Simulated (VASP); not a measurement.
# CaGa4 (C2/m) in VASP: single point with r2SCAN

Aim: the single point of CaGa4 with r2SCAN.

Everything below comes from runs of VASP 6.6.1. Logs are shortened: lines on timing, memory, paths and dates and some standing lists are left out, and cuts for length are marked.

## 1. Starting point

The structure is monoclinic, space group C2/m (No. 12). Conventional cell: a = 6.108 Å, b = 6.092 Å, c = 6.085 Å, α = 90.00°, β = 119.71°, γ = 90.00°. Ca (site symmetry 2/m) is surrounded by 16 Ga at 3.24 to 3.44 Å. Around Ga (site symmetry m) lie 5 Ga at 2.44 to 2.60 Å. Ga (site symmetry 2) is surrounded by 5 Ga at 2.57 to 2.95 Å.

The cell comes from a database or a generator and needn't be the stable form of this composition.

## 2. Single point, r2SCAN

Contents of POSCAR:

```
CaGa4
1.0
    3.0537854578     -3.0458352409      0.0000000000
    3.0537854578      3.0458352409      0.0000000000
   -3.0154257010      0.0000000000      5.2853518615
Ca Ga
1 4
Direct
    0.0000000000      0.0000000000      0.0000000000
    0.3939076500      0.3939076500      0.7693074200
    0.6060923500      0.6060923500      0.2306925800
    0.7581413800      0.2418586200      0.5000000000
    0.2418586200      0.7581413800      0.5000000000
```

Contents of INCAR.step1:

```
SYSTEM = CaGa4
  PREC = Accurate
  ENCUT = 520
  ISMEAR = 0
  SIGMA = 0.1
  LREAL = .FALSE.
  LASPH = .TRUE.
  NELM = 100
  NBANDS = 39
  GGA = PE
  ALGO = Normal
  EDIFF = 1E-4
  LWAVE = .TRUE.
  LCHARG = .FALSE.
```

Contents of INCAR.step2:

```
SYSTEM = CaGa4
  PREC = Accurate
  ENCUT = 520
  EDIFF = 1E-6
  ISMEAR = 0
  SIGMA = 0.1
  LREAL = .FALSE.
  LASPH = .TRUE.
  NELM = 100
  ALGO = Normal
  ISIF = 2
  LWAVE = .FALSE.
  LCHARG = .FALSE.
  METAGGA = R2SCAN
  LMIXTAU = .TRUE.
  NBANDS = 39
  ISTART = 1
```

Contents of KPOINTS:

```
Automatic mesh
0
G
  4 4 4
  0 0 0
```

Potentials or basis: VASP PAW PBE potentials, release 64 (Ca_sv, Ga_d).

Run with:

```bash
$ cat potpaw_PBE.64/Ca_sv/POTCAR potpaw_PBE.64/Ga_d/POTCAR > POTCAR
$ cp INCAR.step1 INCAR
$ mpirun -np 1 vasp_std > vasp.out
$ cp INCAR.step2 INCAR
$ mpirun -np 1 vasp_std > vasp.out
```

OUTCAR:

```text
SYSTEM = CaGa4
   PREC = Accurate
   ENCUT = 520
   EDIFF = 1E-6
   ISMEAR = 0
   LREAL = .FALSE.
   LASPH = .TRUE.
   NELM = 100
   ISIF = 2
   METAGGA = R2SCAN
   ISTART = 1

 ion  position               nearest neighbor table
   1  0.000  0.000  0.000-
   2  0.394  0.394  0.769-   3 2.44   4 2.57   5 2.57   5 2.60   4 2.60
   3  0.606  0.606  0.231-   2 2.44   4 2.57   5 2.57   4 2.60   5 2.60
   4  0.758  0.242  0.500-   2 2.57   3 2.57   2 2.60   3 2.60
   5  0.242  0.758  0.500-   2 2.57   3 2.57   2 2.60   3 2.60

  LATTYP: Found a base centered monoclinic cell.
 ALAT       =     6.1075709156
 B/A-ratio  =     0.9973966027
 C/A-ratio  =     0.9963113176
 COS(beta)  =    -0.4955472268

  Lattice vectors:

 A1 = (   3.0537854578,  -3.0458352409,   0.0000000000)
 A2 = (   3.0537854578,   3.0458352409,   0.0000000000)
 A3 = (  -3.0154257010,   0.0000000000,   5.2853518615)

Analysis of symmetry for initial positions (statically):
=====================================================================
 Subroutine PRICEL returns:
 Original cell was already a primitive cell.

 Routine SETGRP: Setting up the symmetry group for a
 base centered monoclinic supercell.

 Subroutine GETGRP returns: Found  4 space group operations
 (whereof  4 operations were pure point group operations)
 out of a pool of  4 trial point group operations.

The static configuration has the point symmetry C_2h.

Analysis of symmetry for dynamics (positions and initial velocities):
=====================================================================
 Subroutine PRICEL returns:
 Original cell was already a primitive cell.

 Routine SETGRP: Setting up the symmetry group for a
 base centered monoclinic supercell.

 Subroutine GETGRP returns: Found  4 space group operations
 (whereof  4 operations were pure point group operations)
 out of a pool of  4 trial point group operations.

The dynamic configuration has the point symmetry C_2h.

 Subroutine INISYM returns: Found  4 space group operations
 (whereof  4 operations are pure point group operations),
 and found     1 'primitive' translations

----------------------------------------------------------------------------------------

                                     Primitive cell

  volume of cell :      98.3216

  direct lattice vectors                    reciprocal lattice vectors
     3.053785458 -3.045835241  0.000000000     0.163731214 -0.164158584  0.093412761
     3.053785458  3.045835241  0.000000000     0.163731214  0.164158584  0.093412761
    -3.015425701  0.000000000  5.285351861     0.000000000  0.000000000  0.189202162

  length of vectors
     4.313086822  4.313086822  6.085042026     0.249963787  0.249963787  0.189202162

  position of ions in fractional coordinates (direct lattice)
     0.000000000  0.000000000  0.000000000
     0.393907650  0.393907650  0.769307420
     0.606092350  0.606092350  0.230692580
     0.758141380  0.241858620  0.500000000
     0.241858620  0.758141380  0.500000000

  ion indices of the primitive-cell ions
   primitive index   ion index
                 1           1
                 2           2
                 3           3
                 4           4
                 5           5

----------------------------------------------------------------------------------------

 KPOINTS: Automatic mesh

Automatic generation of k-mesh.
 Grid dimensions read from file:
 generate k-points for:    4    4    4

 Generating k-lattice:

  Cartesian coordinates                     Fractional coordinates (reciprocal lattice)
     0.040932803 -0.041039646  0.023353190     0.250000000  0.000000000 -0.000000000
     0.040932803  0.041039646  0.023353190     0.000000000  0.250000000 -0.000000000
     0.000000000  0.000000000  0.047300541     0.000000000  0.000000000  0.250000000

  Length of vectors
     0.062490947  0.062490947  0.047300541

  Shift w.r.t. Gamma in fractional coordinates (k-lattice)
     0.000000000  0.000000000  0.000000000

 Subroutine IBZKPT returns following result:
 ===========================================

 Found     24 irreducible k-points:

 Following reciprocal coordinates:
            Coordinates               Weight
  0.000000  0.000000  0.000000      1.000000
  0.250000  0.000000  0.000000      4.000000
  0.500000  0.000000  0.000000      2.000000
  0.250000  0.250000  0.000000      2.000000
  0.500000  0.250000  0.000000      4.000000
 -0.250000  0.250000  0.000000      2.000000
[... 16 lines left out ...]
 -0.250000  0.250000  0.500000      2.000000
  0.500000  0.500000  0.500000      1.000000
   k-points           NKPTS =     24   k-points in BZ     NKDIM =     24   number of bands    NBANDS=     39
   number of dos      NEDOS =    301   number of ions     NIONS =      5
   total plane-waves  NPLWV =  49152
   dimension x,y,z NGX =    32 NGY =   32 NGZ =   48
   dimension x,y,z NGXF=    64 NGYF=   64 NGZF=   96
   ions per type =               1   4
   NGX,Y,Z   is equivalent  to a cutoff of  12.33, 12.33, 13.11 a.u.
   NGXF,Y,Z  is equivalent  to a cutoff of  24.67, 24.67, 26.23 a.u.
 SYSTEM =  CaGa4
   PREC   = accura    normal or accurate (medium, high low for compatibility)
   ISTART =      1    job   : 0-new  1-cont  2-samecut
   ICHARG =      0    charge: 1-file 2-atom 10-const
   ISPIN  =      1    spin polarized calculation?
   LNONCOLLINEAR =      F non collinear calculations
   LSORBIT =      F    spin-orbit coupling
   LASPH  =      T    aspherical Exc in radial PAW
   ENCUT  =  520.0 eV  38.22 Ry    6.18 a.u.   8.02  8.02 11.31*2*pi/ulx,y,z
   NELM   =    100;   NELMIN=  2; NELMDL=  0     # of ELM steps
   EDIFF  = 0.1E-05   stopping-criterion for ELM
   LREAL  =      F    real-space projection
   EDIFFG = 0.1E-04   stopping-criterion for IOM
   NSW    =      0    number of steps for IOM
   IBRION =     -1    ionic relax: 0-MD 1-quasi-New 2-CG
   NFREE  =      0    steps in history (QN), initial steepest desc. (CG)
   ISIF   =      2    stress and relaxation
   ISYM   =      2    0-nonsym 1-usesym 2-fastsym
   POTIM  = 0.5000    time-step for ionic-motion
   TEBEG  =    0.0;   TEEND  =   0.0 temperature during run
   PSTRESS=    0.0 pullay stress
   NELECT =      62.0000    total number of electrons
   NUPDOWN=      -1.0000    fix difference up-down
   EMIN   =  10.00;   EMAX   =-10.00  energy-range for DOS
   EFERMI =   0.00;   METHOD = LEGACY
   ISMEAR =     0;   SIGMA  =   0.10  broadening in eV -4-tet -1-fermi 0-gaus
   EFERMI_NEDOS =   21; number of points for ismear=-14 and -15
   IALGO  =     38    algorithm
   IMIX   =      4    mixing-type and parameters
     AMIX     =   0.40;   BMIX     =  1.00
     AMIX_MAG =   1.60;   BMIX_MAG =  1.00
  volume/ion in A,a.u.               =      19.66       132.70
  Fermi-wavevector in a.u.,A,eV,Ry     =   1.403856  2.652902 26.814507  1.970811
  Thomas-Fermi vector in A             =   2.526476
   LORBIT       =      0    0 simple, 1 ext, 2 COOP (PROOUT), +10 PAW based schemes
   METAGGA = R2SCAN    functional components
   LHFCALC =     F    Hartree Fock is set to
   AEXX    =    0.0000 exact exchange contribution
   IVDW    =     0    specifies the selected vdW correction
   LEPSILON=     F    determine dielectric tensor
   LRPA    =     F    only Hartree local field effects (RPA)
 non-spin polarized calculation
 Gauss-broadening in eV      SIGMA  =   0.10
  energy-cutoff  :      520.00
  volume of cell :       98.32
 maximum number of plane-waves:      2679
   NGX = 17   NGY = 17   NGZ = 23

 number of electron      61.9999999 magnetization

 Free energy of the ion-electron system (eV)
  ---------------------------------------------------
  ext. energy  EPLUGINS =         0.00000000
  ---------------------------------------------------
  free energy    TOTEN  =       -54.91803452 eV

  energy without entropy =      -54.90923950  energy(sigma->0) =      -54.91363701

 E-fermi :   5.5258     XC(G=0): -11.5644

 val. band max:        5.5238471132   @ k =   0.2500   0.0000   0.0000
 cond. band min:       5.6190814262   @ k =   0.0000   0.0000   0.0000
 fundamental gap:      0.0952343129
 Fermi energy:         5.5258496064

 k-point     1 :       0.0000    0.0000    0.0000
  band No.  band energies     occupation
      1     -38.0256      2.00000
      2     -18.1882      2.00000
      3     -18.1429      2.00000
      4     -18.1417      2.00000
      5     -10.2571      2.00000
      6     -10.2102      2.00000
[... 31 lines left out ...]
     38       9.8106      0.00000
     39       9.8184      0.00000

 k-point     2 :       0.2500    0.0000    0.0000
  band No.  band energies     occupation
      1     -38.0250      2.00000
      2     -18.1867      2.00000
      3     -18.1593      2.00000
      4     -18.1408      2.00000
      5     -10.2499      2.00000
      6     -10.1985      2.00000
[... 31 lines left out ...]
     38       9.7315      0.00000
     39       9.9281      0.00000

 k-point     3 :       0.5000    0.0000    0.0000
  band No.  band energies     occupation
      1     -38.0243      2.00000
      2     -18.1853      2.00000
      3     -18.1760      2.00000
      4     -18.1394      2.00000
      5     -10.2223      2.00000
      6     -10.1840      2.00000
[... 31 lines left out ...]
     38       9.7521      0.00000
     39      11.2340      0.00000

 k-point     4 :       0.2500    0.2500    0.0000
  band No.  band energies     occupation
      1     -38.0243      2.00000
      2     -18.1855      2.00000
      3     -18.1584      2.00000
      4     -18.1556      2.00000
      5     -10.2557      2.00000
      6     -10.1798      2.00000
[... 31 lines left out ...]
     38       9.8542      0.00000
     39      10.2254      0.00000
[... 754 lines left out ...]
     38      10.2591      0.00000
     39      10.4016      0.00000

 k-point    23 :      -0.2500    0.2500    0.5000
  band No.  band energies     occupation
      1     -38.0243      2.00000
      2     -18.1863      2.00000
      3     -18.1572      2.00000
      4     -18.1570      2.00000
      5     -10.2595      2.00000
      6     -10.1817      2.00000
[... 31 lines left out ...]
     38      10.1682      0.00000
     39      10.3703      0.00000

 k-point    24 :       0.5000    0.5000    0.5000
  band No.  band energies     occupation
      1     -38.0231      2.00000
      2     -18.1817      2.00000
      3     -18.1712      2.00000
      4     -18.1690      2.00000
      5     -10.2226      2.00000
      6     -10.2083      2.00000
[... 31 lines left out ...]
     38      10.2888      0.00000
     39      10.8360      0.00000

------------------------ aborting loop because EDIFF is reached ----------------------------------------

  FORCE on cell =-STRESS in cart. coord.  units (eV):
  Direction    XX          YY          ZZ          XY          YZ          ZX
  --------------------------------------------------------------------------------------
  -------------------------------------------------------------------------------------
  Total        0.3956801      0.3272106      0.6257543      0.0000000      0.0000000      0.0929377
  in kB        6.4477162      5.3319879     10.1968395      0.0000000      0.0000000      1.5144460
  external PRESSURE =       7.3255146 kB  Pullay stress =       0.0000000 kB

 VOLUME and BASIS-vectors are now :
 -----------------------------------------------------------------------------
  energy-cutoff  :      520.00
  volume of cell :       98.32
      direct lattice vectors                 reciprocal lattice vectors
     3.053785458 -3.045835241  0.000000000     0.163731214 -0.164158584  0.093412761
     3.053785458  3.045835241  0.000000000     0.163731214  0.164158584  0.093412761
    -3.015425701  0.000000000  5.285351861     0.000000000  0.000000000  0.189202162

 POSITION                                       TOTAL-FORCE (eV/Angst)
 -----------------------------------------------------------------------------------
      0.00000      0.00000      0.00000        -0.000000     -0.000000      0.000000
      0.08603      0.00000      4.06606         0.013959     -0.000000     -0.187601
      3.00612      0.00000      1.21929        -0.013959     -0.000000      0.187601
      1.54607     -1.57251      2.64268        -0.000000     -0.022976      0.000000
      1.54607      1.57251      2.64268        -0.000000      0.022976      0.000000
 -----------------------------------------------------------------------------------
    total drift:                               -0.000000     -0.000000      0.000000

  FREE ENERGIE OF THE ION-ELECTRON SYSTEM (eV)
  ---------------------------------------------------
  free  energy   TOTEN  =       -54.9180345214 eV

  energy  without entropy=      -54.9092395029  energy(sigma->0) =      -54.91363701
```

It took 3.1 min on 1 thread of Intel Xeon Platinum 8488C (Sapphire Rapids), shared host; peak memory 0.26 GiB.

What came out:

```yaml
Free_energy: -54.9180 eV
Pressure: 0.7 GPa
Largest_force: 0.188 eV/Å
Band_gap_on_the_k_mesh: none (metal or under the smearing width)
```

Forces in eV/Å, atoms in the order of the input:
```
Ca   0.000  0.000  0.000
Ga   0.014  0.000 -0.188
Ga  -0.014  0.000  0.188
Ga   0.000 -0.023  0.000
Ga   0.000  0.023  0.000
```

Caveat: the k mesh is coarse (spacing up to 0.39 Å⁻¹), so the values aren't converged; the PAW data sets were made with another functional, which shifts forces and pressure a little.
